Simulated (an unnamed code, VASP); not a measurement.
# Cross-check of HfO2 between VASP and the unnamed code, part 2 of 3

Wanted: the spread between two codes on one cell, functional and k mesh. The cell is taken from a series of runs on this material, whose earlier steps may have relaxed, scaled, displaced or heated it; both programs get it as it stands.

VASP 6.6.1 and the unnamed code.

So far: The starting structure; the unnamed code: zone-centre phonons, PBEsol.

## (3) VASP: zone-centre phonons, PBEsol

Level of this step: PBEsol; plane waves and PAW (O, Hf_pv) (VASP).

The same cell, functional and mesh now go to VASP, with its own data sets.

Lines of VASP's logs that name or quote its potential files are left out.

The input, INCAR:

```
SYSTEM = HfO2
PREC = Accurate
ENCUT = 600
EDIFF = 1E-08
NELM = 120
ISMEAR = 0
SIGMA = 0.01
LREAL = .FALSE.
ALGO = Normal
GGA = PS
NBANDS = 17
LASPH = .TRUE.
LORBIT = 11
LWAVE = .FALSE.
LCHARG = .FALSE.
ISIF = 2
IBRION = 8
LEPSILON = .TRUE.
GGA_COMPAT = .FALSE.
EFERMI = MIDGAP
KPAR = 2
```

The input, POSCAR:

```
HfO2
1.0
    0.0000000000      2.5183384290      2.5474769970
    2.5183384290      0.0000000000      2.5474769970
    2.5183384290      2.5183384290      0.0000000000
O Hf
2 1
Direct
    0.2500000000      0.2500000000      0.2500000000
    0.7500000000      0.7500000000      0.7500000000
    0.0000000000      0.0000000000      0.0000000000
```

The input, KPOINTS:

```
Automatic mesh
0
Gamma
8 8 8
0 0 0
```

The projector-augmented-wave data sets are O and Hf_pv (PBE family, release 64).

Launch:

```sh
mpirun -np 2 vasp_std
```

Log:

```text
[banner, memory and clock lines left out]
running    2 mpi-ranks, on    1 nodes
 distrk:  each k-point on    1 cores,    2 groups
 distr:  one band on    1 cores,    1 groups

 POSCAR found type information on POSCAR O Hf
 POSCAR found :  2 types and       3 ions
|                                                                             |
|               ----> ADVICE to this user running VASP <----                  |
|                                                                             |
|     You enforced a specific xc type in the INCAR file but a different       |
|     [... a line on the potential file left out ...]
|     I HOPE YOU KNOW WHAT YOU ARE DOING!                                     |
|                                                                             |

 LDA part: xc-table for (Slater+PW92), standard interpolation
 POSCAR, INCAR and KPOINTS ok, starting setup
 FFT: planning ... GRIDC
 FFT: planning ... GRID_SOFT
 FFT: planning ... GRID
 WAVECAR not read
 entering main loop
       N       E                     dE             d eps       ncg     rms          rms(c)
DAV:   1     0.102889686951E+03    0.10289E+03   -0.13902E+04  2006   0.144E+03
DAV:   2    -0.327035244049E+02   -0.13559E+03   -0.13141E+03  2647   0.318E+02
DAV:   3    -0.368451802231E+02   -0.41417E+01   -0.41314E+01  2325   0.503E+01
DAV:   4    -0.368692638308E+02   -0.24084E-01   -0.24079E-01  2654   0.422E+00
DAV:   5    -0.368694076903E+02   -0.14386E-03   -0.14385E-03  2305   0.303E-01    0.500E+01
DAV:   6    -0.318037878587E+02    0.50656E+01   -0.20695E+01  2071   0.323E+01    0.428E+01
DAV:   7    -0.316763432052E+02    0.12744E+00   -0.69008E-01  2265   0.712E+00    0.288E+01
DAV:   8    -0.316435797556E+02    0.32763E-01   -0.24069E-01  2058   0.468E+00    0.776E+00
DAV:   9    -0.316266526310E+02    0.16927E-01   -0.49785E-02  2099   0.197E+00    0.246E+00
DAV:  10    -0.316265588268E+02    0.93804E-04   -0.30344E-03  2385   0.430E-01    0.134E-01
DAV:  11    -0.316265482397E+02    0.10587E-04   -0.15642E-04  2295   0.105E-01    0.157E-01
DAV:  12    -0.316265524519E+02   -0.42122E-05   -0.25130E-05  2285   0.366E-02    0.329E-02
DAV:  13    -0.316265529018E+02   -0.44989E-06   -0.76055E-07  2506   0.746E-03    0.860E-03
DAV:  14    -0.316265529783E+02   -0.76493E-07   -0.51732E-08  2253   0.183E-03    0.824E-04
DAV:  15    -0.316265529731E+02    0.51746E-08   -0.57343E-09  1484   0.569E-04
   1 F= -.31626553E+02 E0= -.31626553E+02  d E =0.000000E+00
 Linear response reoptimize wavefunctions to high precision
DAV:   1    -0.316265529715E+02    0.16241E-08   -0.45371E-10  1456   0.173E-04
DAV:   2    -0.316265529715E+02    0.20691E-10   -0.20740E-11  1055   0.409E-05
 Linear response G [H, r] |phi>, progress :
  Direction:   1
       N       E                     dE             d eps       ncg     rms
RMM:   1    -0.912995190435E+02   -0.91300E+02    0.70625E+02  2933   0.189E+02
RMM:   2    -0.900153385969E+02    0.12842E+01   -0.19145E+01  3226   0.295E+01
RMM:   3    -0.900505852716E+02   -0.35247E-01   -0.94110E-01  4006   0.403E+00
RMM:   4    -0.900574157459E+02   -0.68305E-02   -0.64020E-02  4117   0.899E-01
RMM:   5    -0.900581850820E+02   -0.76934E-03   -0.44967E-03  4176   0.204E-01
RMM:   6    -0.900582286301E+02   -0.43548E-04   -0.39523E-04  4161   0.498E-02
RMM:   7    -0.900582311550E+02   -0.25249E-05   -0.17211E-05  4137   0.126E-02
RMM:   8    -0.900582317367E+02   -0.58170E-06    0.44155E-04  3802   0.354E-03
RMM:   9    -0.900582310438E+02    0.69294E-06    0.11201E-04  3535   0.144E-03
RMM:  10    -0.900582306913E+02    0.35249E-06    0.19702E-04  3327   0.827E-04
RMM:  11    -0.900582310000E+02   -0.30869E-06    0.81705E-05  2897   0.669E-04
RMM:  12    -0.900582312648E+02   -0.26482E-06   -0.75378E-05  2614   0.621E-04
RMM:  13    -0.900582313023E+02   -0.37467E-07   -0.13971E-04  2502   0.607E-04
RMM:  14    -0.900582310560E+02    0.24622E-06   -0.42485E-05  2388   0.598E-04
RMM:  15    -0.900582308476E+02    0.20841E-06   -0.12024E-04  2307   0.598E-04
 Linear response G [H, r] |phi>, progress :
  Direction:   2
       N       E                     dE             d eps       ncg     rms
RMM:   1    -0.881513188395E+02   -0.88151E+02    0.68671E+02  2979   0.185E+02
RMM:   2    -0.883674157530E+02   -0.21610E+00   -0.17365E+01  3217   0.281E+01
RMM:   3    -0.883906333476E+02   -0.23218E-01   -0.80455E-01  3985   0.386E+00
RMM:   4    -0.883947360685E+02   -0.41027E-02   -0.51846E-02  4061   0.832E-01
RMM:   5    -0.883952343647E+02   -0.49830E-03   -0.45727E-03  4146   0.200E-01
RMM:   6    -0.883952792605E+02   -0.44896E-04   -0.41857E-04  4106   0.467E-02
RMM:   7    -0.883952801639E+02   -0.90336E-06    0.35715E-06  4091   0.113E-02
RMM:   8    -0.883952805720E+02   -0.40809E-06    0.15383E-04  3740   0.334E-03
[...]
RMM:  11    -0.406818795500E+00   -0.45407E-06   -0.48568E-08  4230   0.854E-05    0.320E-05
RMM:  12    -0.406818820455E+00   -0.24956E-07   -0.20001E-08  2592   0.495E-05    0.155E-05
RMM:  13    -0.406818765547E+00    0.54908E-07   -0.24220E-08  1934   0.482E-05    0.533E-07
 change of polarisation eV/A/(eV/A) component  1 :     0.768     0.006    -0.005
 dielectric tensor                  component  1 :     5.302     0.036    -0.030
 Linear response to external field, progress :
  Direction:   2
[...]
Linear response progress:
  Degree of freedom:   1/  4
       N       E                     dE             d eps       ncg     rms          rms(c)
RMM:   1    -0.373995735839E+00   -0.37400E+00    0.23454E-01 11061   0.377E+00
RMM:   2    -0.362888152798E+00    0.11108E-01   -0.10681E-02  7876   0.678E-01    0.679E-01
RMM:   3    -0.364238304068E+00   -0.13502E-02   -0.83364E-04  7560   0.178E-01    0.413E-01
RMM:   4    -0.366404397416E+00   -0.21661E-02   -0.68491E-04  7564   0.173E-01    0.441E-02
RMM:   5    -0.366157944293E+00    0.24645E-03   -0.33396E-05  8537   0.340E-02    0.278E-02
RMM:   6    -0.366123780123E+00    0.34164E-04   -0.15649E-06  9209   0.625E-03    0.254E-02
RMM:   7    -0.366120573220E+00    0.32069E-05   -0.10034E-07  9104   0.163E-03    0.129E-02
RMM:   8    -0.366118034757E+00    0.25385E-05   -0.86614E-08  8803   0.256E-03    0.715E-03
RMM:   9    -0.366120730026E+00   -0.26953E-05   -0.63661E-09  9118   0.390E-04    0.247E-03
RMM:  10    -0.366121152521E+00   -0.42250E-06    0.19366E-10  9762   0.113E-04    0.489E-04
RMM:  11    -0.366120928145E+00    0.22438E-06    0.14066E-08  9790   0.507E-05    0.581E-04
RMM:  12    -0.366120927157E+00    0.98785E-09   -0.53738E-09 10023   0.252E-05    0.620E-05
 first order change of Fermi-energy  -0.13501E-03
 force on displaced ion       1 direction 1 : -11.059   0.000   0.000
 Born effective charge ion    1 direction 1 :  -2.747   0.000   0.000
 Linear response progress:
  Degree of freedom:   2/  4
       N       E                     dE             d eps       ncg     rms          rms(c)
RMM:   1    -0.374198135487E+00   -0.37420E+00    0.23406E-01  6900   0.376E+00
RMM:   2    -0.362826873298E+00    0.11371E-01   -0.10995E-02  5011   0.683E-01    0.691E-01
RMM:   3    -0.364166828593E+00   -0.13400E-02   -0.86276E-04  4758   0.181E-01    0.419E-01
RMM:   4    -0.366333797309E+00   -0.21670E-02   -0.70849E-04  4783   0.176E-01    0.449E-02
RMM:   5    -0.366083070088E+00    0.25073E-03   -0.33926E-05  5388   0.344E-02    0.276E-02
RMM:   6    -0.366047812729E+00    0.35257E-04   -0.15389E-06  5757   0.622E-03    0.250E-02
RMM:   7    -0.366043671903E+00    0.41408E-05   -0.91936E-08  5702   0.165E-03    0.128E-02
RMM:   8    -0.366040044811E+00    0.36271E-05   -0.82944E-08  5508   0.250E-03    0.665E-03
RMM:   9    -0.366042734537E+00   -0.26897E-05   -0.42441E-09  5679   0.377E-04    0.233E-03
RMM:  10    -0.366043161574E+00   -0.42704E-06   -0.98381E-10  6033   0.106E-04    0.512E-04
RMM:  11    -0.366042959928E+00    0.20165E-06    0.15238E-08  6101   0.442E-05    0.543E-04
RMM:  12    -0.366042957670E+00    0.22575E-08   -0.59906E-09  6233   0.202E-05    0.482E-05
 first order change of Fermi-energy   0.17508E-03
 force on displaced ion       1 direction 3 :  -0.000  -0.000 -10.365
 Born effective charge ion    1 direction 3 :   0.000   0.000  -2.788
 Linear response progress:
  Degree of freedom:   3/  4
       N       E                     dE             d eps       ncg     rms          rms(c)
RMM:   1    -0.233248016291E+00   -0.23325E+00    0.21805E+00  3958   0.966E+00
RMM:   2    -0.226515796163E+00    0.67322E-02   -0.28493E-02  4873   0.115E+00    0.785E-01
RMM:   3    -0.225646070238E+00    0.86973E-03   -0.99343E-04  5869   0.157E-01    0.412E-01
RMM:   4    -0.224960018376E+00    0.68605E-03   -0.11821E-04  6341   0.667E-02    0.189E-01
RMM:   5    -0.224561283189E+00    0.39874E-03   -0.22325E-05  6340   0.343E-02    0.187E-02
RMM:   6    -0.224573656625E+00   -0.12373E-04   -0.29983E-06  6582   0.990E-03    0.158E-02
RMM:   7    -0.224577264293E+00   -0.36077E-05   -0.44736E-07  7112   0.246E-03    0.112E-02
RMM:   8    -0.224572992010E+00    0.42723E-05   -0.59513E-06  6187   0.121E-03    0.102E-03
RMM:   9    -0.224572543586E+00    0.44842E-06   -0.54290E-06  7386   0.407E-04    0.355E-04
RMM:  10    -0.224572987917E+00   -0.44433E-06   -0.30912E-06  6676   0.161E-04    0.645E-05
RMM:  11    -0.224573035711E+00   -0.47794E-07   -0.15622E-06  7101   0.703E-05    0.102E-04
RMM:  12    -0.224573047193E+00   -0.11482E-07   -0.85146E-07  7335   0.373E-05    0.432E-05
RMM:  13    -0.224573064157E+00   -0.16964E-07   -0.46635E-07  6629   0.240E-05    0.200E-05
RMM:  14    -0.224573067103E+00   -0.29464E-08   -0.23682E-07  5532   0.174E-05    0.101E-05
RMM:  15    -0.224573069666E+00   -0.25629E-08   -0.12976E-07  4810   0.146E-05    0.108E-06
RMM:  16    -0.224573070263E+00   -0.59655E-09   -0.69285E-08  4397   0.132E-05    0.523E-07
 first order change of Fermi-energy   0.16780E-03
 force on displaced ion       3 direction 1 :  -5.057   0.000   0.000
 Born effective charge ion    3 direction 1 :   5.494   0.000   0.000
 Linear response progress:
  Degree of freedom:   4/  4
       N       E                     dE             d eps       ncg     rms          rms(c)
RMM:   1    -0.233270765400E+00   -0.23327E+00    0.21926E+00  2519   0.964E+00
RMM:   2    -0.226372727146E+00    0.68980E-02   -0.28689E-02  3022   0.115E+00    0.802E-01
RMM:   3    -0.225493018496E+00    0.87971E-03   -0.10027E-03  3598   0.158E-01    0.425E-01
RMM:   4    -0.224796396368E+00    0.69662E-03   -0.12075E-04  3853   0.681E-02    0.192E-01
RMM:   5    -0.224403135902E+00    0.39326E-03   -0.22190E-05  3889   0.340E-02    0.190E-02
RMM:   6    -0.224416987715E+00   -0.13852E-04   -0.32927E-06  4010   0.989E-03    0.157E-02
RMM:   7    -0.224420388615E+00   -0.34009E-05   -0.79019E-07  4366   0.248E-03    0.113E-02
RMM:   8    -0.224416336330E+00    0.40523E-05   -0.54242E-06  3788   0.117E-03    0.791E-04
RMM:   9    -0.224415847681E+00    0.48865E-06   -0.58120E-06  4469   0.400E-04    0.359E-04
RMM:  10    -0.224416281856E+00   -0.43417E-06   -0.32784E-06  4081   0.156E-04    0.646E-05
RMM:  11    -0.224416324293E+00   -0.42437E-07   -0.15727E-06  4322   0.686E-05    0.887E-05
RMM:  12    -0.224416336862E+00   -0.12569E-07   -0.82320E-07  4363   0.360E-05    0.276E-05
RMM:  13    -0.224416352093E+00   -0.15231E-07   -0.43665E-07  3995   0.230E-05    0.257E-05
RMM:  14    -0.224416355393E+00   -0.32999E-08   -0.24784E-07  3230   0.167E-05    0.102E-05
RMM:  15    -0.224416358642E+00   -0.32487E-08   -0.13086E-07  2893   0.141E-05    0.139E-06
RMM:  16    -0.224416358841E+00   -0.19860E-09   -0.76309E-08  2605   0.127E-05    0.677E-07
 first order change of Fermi-energy  -0.21746E-03
 force on displaced ion       3 direction 3 :   0.000   0.000  -4.922
 Born effective charge ion    3 direction 3 :   0.000   0.000   5.576
 Born effective charges drift removed
 Linear response finished
```

[end of part 2 of 3]

[Lines on the potential files, build, host, timing and source positions are cut from VASP's logs without a mark.]

[Logs are printed without paths, hosts, clocks, repeated set-up lines and the standing remarks that a program may print on its own settings, such as how far it seeks lower states.]

[Hosts, paths, dates, database ids (printed as entryN), source tags and the programs' standing remarks are cut or masked in the printed files.]

[VASP runs that did not converge can be left out without a line of their own.]
